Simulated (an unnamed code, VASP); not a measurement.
# Cross-check of BN between VASP and the unnamed code, part 3 of 3

Aim: how closely do two programs agree when they are given the same cell, functional and k mesh? The cell is taken from a series of runs on this material, whose earlier steps may have relaxed, scaled, displaced or heated it; both programs get it as it stands.

VASP 6.6.1 and the unnamed code.

So far: VASP: zone-centre phonons, PBEsol with D3(BJ), pair 1; the unnamed code: zone-centre phonons, PBEsol with D3(BJ), pair 1; Comparison; the unnamed code: zone-centre phonons, PBEsol with D3(BJ), pair 2; VASP: zone-centre phonons, PBEsol with D3(BJ), pair 2; Differences.

## Step 8: VASP: zone-centre phonons, PBEsol with D3(BJ), pair 3

Level of this step: PBEsol with D3(BJ); plane waves and PAW (B, N) (VASP).

Second derivatives magnify differences that forces hide, and they need a tight electronic threshold. The cell compared in this pair holds 36.79 Å³, against 36.09 Å³ for the pair before.

File INCAR:

```
SYSTEM = BN
PREC = Accurate
ENCUT = 600
EDIFF = 1E-08
NELM = 120
ISMEAR = 0
SIGMA = 0.01
LREAL = .FALSE.
ALGO = Normal
GGA = PS
IVDW = 12
NBANDS = 14
LORBIT = 11
LWAVE = .FALSE.
LCHARG = .FALSE.
ISIF = 2
IBRION = 6
NFREE = 2
POTIM = 0.015
NSW = 1
LASPH = .TRUE.
GGA_COMPAT = .FALSE.
EFERMI = MIDGAP
KPAR = 2
```

File POSCAR:

```
BN
1.0
    2.5028746407      0.0000000000      0.0000000000
   -1.2514373203      2.1675530213      0.0000000000
    0.0000000000      0.0000000000      6.7812149374
B N
2 2
Direct
    0.3333333333      0.6666666667      0.2500000000
    0.6666666667      0.3333333333      0.7500000000
    0.3333333333      0.6666666667      0.7500000000
    0.6666666667      0.3333333333      0.2500000000
```

File KPOINTS:

```
Automatic mesh
0
Gamma
12 12 4
0 0 0
```

Potentials, in the order of the species: B and N (PBE family, release 64).

On the command line:

```console
$ mpirun -np 2 vasp_std
```

Numbers of over 12 decimals in the logs are rounded to 6 here.

Log:

```text
[... set-up lines as in an earlier step ...]
 entering main loop
       N       E                     dE             d eps       ncg     rms          rms(c)
DAV:   1     0.614027581576E+02    0.61403E+02   -0.87767E+03  1596   0.118E+03
DAV:   2    -0.356209308630E+02   -0.97024E+02   -0.88299E+02  2268   0.267E+02
DAV:   3    -0.400054717546E+02   -0.43845E+01   -0.43563E+01  2106   0.571E+01
DAV:   4    -0.400433183174E+02   -0.37847E-01   -0.37839E-01  1878   0.551E+00
[...]
DAV:  13    -0.365753795372E+02   -0.84860E-07   -0.81979E-07  2124   0.706E-03    0.912E-04
DAV:  14    -0.365753796051E+02   -0.67919E-07   -0.12275E-07  1698   0.258E-03    0.235E-04
DAV:  15    -0.365753796022E+02    0.28781E-08   -0.16291E-09  1608   0.353E-04
   1 F= -.36970737E+02 E0= -.36970737E+02  d E =0.000000E+00
[... from here on, the cycles between the ionic steps are left out ...]
   2 F= -.36966034E+02 E0= -.36966034E+02  d E =0.000000E+00
   3 F= -.36966034E+02 E0= -.36966034E+02  d E =0.000000E+00
   4 F= -.36969241E+02 E0= -.36969241E+02  d E =0.000000E+00
   5 F= -.36969241E+02 E0= -.36969241E+02  d E =0.000000E+00
   6 F= -.36966031E+02 E0= -.36966031E+02  d E =0.000000E+00
   7 F= -.36966031E+02 E0= -.36966031E+02  d E =0.000000E+00
   8 F= -.36969214E+02 E0= -.36969214E+02  d E =0.000000E+00
   9 F= -.36969214E+02 E0= -.36969214E+02  d E =0.000000E+00
 Finite differences progress:
  Degree of freedom:   4/  4
  Displacement:        2/  2
  Total:               8/  8
```

From OUTCAR (step 8):

```text
 Edisp (eV)   -0.39536

 Edisp (eV)   -0.39536

  Total      -0.17151    -0.17151    -0.36459    -0.00000     0.00000     0.00000
  in kB      -7.46930    -7.46930   -15.87806    -0.00000     0.00000     0.00000
  external pressure =      -10.27 kB  Pullay stress =        0.00 kB

 POSITION                                       TOTAL-FORCE (eV/Angst)
 -----------------------------------------------------------------------------------
     -0.00000      1.44504      1.69530        -0.000000     -0.000000      0.010717
      1.25144      0.72252      5.08591        -0.000000      0.000000     -0.198624
     -0.00000      1.44504      5.07091         0.000000     -0.000000      0.203098
      1.25144      0.72252      1.69530         0.000000     -0.000000     -0.015191
 -----------------------------------------------------------------------------------
    total drift:                                0.000000      0.000000      0.000164

  FREE ENERGIE OF THE ION-ELECTRON SYSTEM (eV)
  ---------------------------------------------------
  free  energy   TOTEN  =       -36.9692137356 eV

  energy  without entropy=      -36.9692137356  energy(sigma->0) =      -36.96921374

[... 1 part as in an earlier step ...]

[... 2 further parts left out ...]
[key lines of the parts left out:]
E-fermi :   4.1301
```

Levels, forces or a CONTCAR printed for this step are those of its last displaced cell, not of the structure at rest.

## Step 9: unnamed code: zone-centre phonons, PBEsol with D3(BJ), pair 3

The same cell, functional and mesh now go to the unnamed code, which takes its cutoff from its data sets.

The cell is taken from a series of runs on this material, whose earlier steps may have relaxed, scaled, displaced or heated it; both programs get it as it stands.

File input.yaml:

```yaml
crystal:
  lattice:
    - [2.5028746407, 0.0, 0.0]
    - [-1.2514373203, 2.1675530213, 0.0]
    - [0.0, 0.0, 6.7812149374]
  atoms:
    - { symbol: B, position: [0.3333333333, 0.6666666667, 0.25] }
    - { symbol: B, position: [0.6666666667, 0.3333333333, 0.75] }
    - { symbol: "N", position: [0.3333333333, 0.6666666667, 0.75] }
    - { symbol: "N", position: [0.6666666667, 0.3333333333, 0.25] }
kpoints:
  mp_grid: { grid: [12, 12, 4] }
hamiltonian:
  xc: pbesol
  dispersion: d3bj
  pseudopotentials: { kind: paw, paw: { folder: soft_1 }, xc_functional: pbe }
scf:
  occupations: { method: fixed }
output:
  eigenvalues: true
phonons:
  method: dfpt
  dielectric: true
  rigid_motions: translations
```

On the command line:

```console
$ dft run input.yaml --threads 4 --pin off --max-ram 16384MiB --backend cpu --events-out ev --progress --plain --runs-dir out
```

Log:

```text
[...]
Crystal: 4 atoms, lattice volume = 36.789 Å³
Basis set: ecut = 420 eV, 713 PW (Γ), exchange–correlation on 36×36×96 points (8 copies of the dense FFT grid, shifted against one another)
Bands: 12, of which v1, the nominal top of the filled ones, is band 8 counted from 1 (7 counted from 0)
Symmetry: 24 space group operations
k-points: 164 of 576 (irreducible under 2 space group operations, time reversal used)
[...]
optical modes at Γ + LO–TO along q̂ = [1.0000, 0.0000, 0.0000]:
      ω (cm⁻¹)  modes    IR ((D/Å)²/amu)
[...]
optical modes at Γ + LO–TO along q̂ = [0.0000, 1.0000, 0.0000]:
      ω (cm⁻¹)  modes    IR ((D/Å)²/amu)
[...]
optical modes at Γ + LO–TO along q̂ = [0.0000, 0.0000, 1.0000]:
      ω (cm⁻¹)  modes    IR ((D/Å)²/amu)
[...]
792.70      1             0.0000
        800.51      1             3.7655
       1364.03      2             0.0000
       1364.16      2           111.1945
[key lines of the parts left out:]
SCF converged after 9 iterations
Free energy (F): -1067.964600 eV
Fermi energy:    4.441298 eV
```

Run time: 11 s. Hardware: 4 threads of Arm Neoverse V2, shared host; peak memory 0.56 GiB.

## Step 10: Comparison

Compared:

```
                  quantity  unnamed   VASP  difference
optical mode 1 to 2 (cm⁻¹)    40.5    39.1        +1.5
     optical mode 3 (cm⁻¹)    87.8    88.7     -1.00 %
     optical mode 4 (cm⁻¹)   747.2   747.2     +0.00 %
     optical mode 5 (cm⁻¹)   792.7   793.0     -0.04 %
optical mode 6 to 9 (cm⁻¹)  1364.0  1365.1     -0.08 %
```

Modes are paired by rising frequency, not by their patterns, so a pair may set unlike modes beside each other; they are those without the splitting of longitudinal modes.

## Step 11: What came out

| Item | Value |
| --- | --- |
| r.m.s. difference of the optical zone-centre modes, each program's sorted by frequency (zone-centre phonons, PBEsol with D3(BJ), pair 1) | 0.81 cm⁻¹ |
| r.m.s. difference of the optical zone-centre modes, each program's sorted by frequency (zone-centre phonons, PBEsol with D3(BJ), pair 2) | 0.89 cm⁻¹ |
| r.m.s. difference of the optical zone-centre modes, each program's sorted by frequency (zone-centre phonons, PBEsol with D3(BJ), pair 3) | 1.0 cm⁻¹ |
| difference in optical mode 3 (zone-centre phonons, PBEsol with D3(BJ), pair 3) | -1.0 % |

The r.m.s. difference of the optical zone-centre modes, each program's sorted by frequency is 0.81 cm⁻¹ (zone-centre phonons, PBEsol with D3(BJ), pair 1). Among the rows given in per cent, the largest difference of the zone-centre phonons, PBEsol with D3(BJ), pair 3 pair is in optical mode 3, -1.0 %. Such differences can come from data sets, numerical settings and the points named under the comparisons, not from the functional's error against experiment.

[Lines on the potential files, build, host, timing and source positions are cut from VASP's logs without a mark.]

[Logs are printed without paths, hosts, clocks, repeated set-up lines and the standing remarks that a program may print on its own settings, such as how far it seeks lower states.]

[Hosts, paths, dates, database ids (printed as entryN), source tags and the programs' standing remarks are cut or masked in the printed files.]

[VASP runs that did not converge can be left out without a line of their own.]
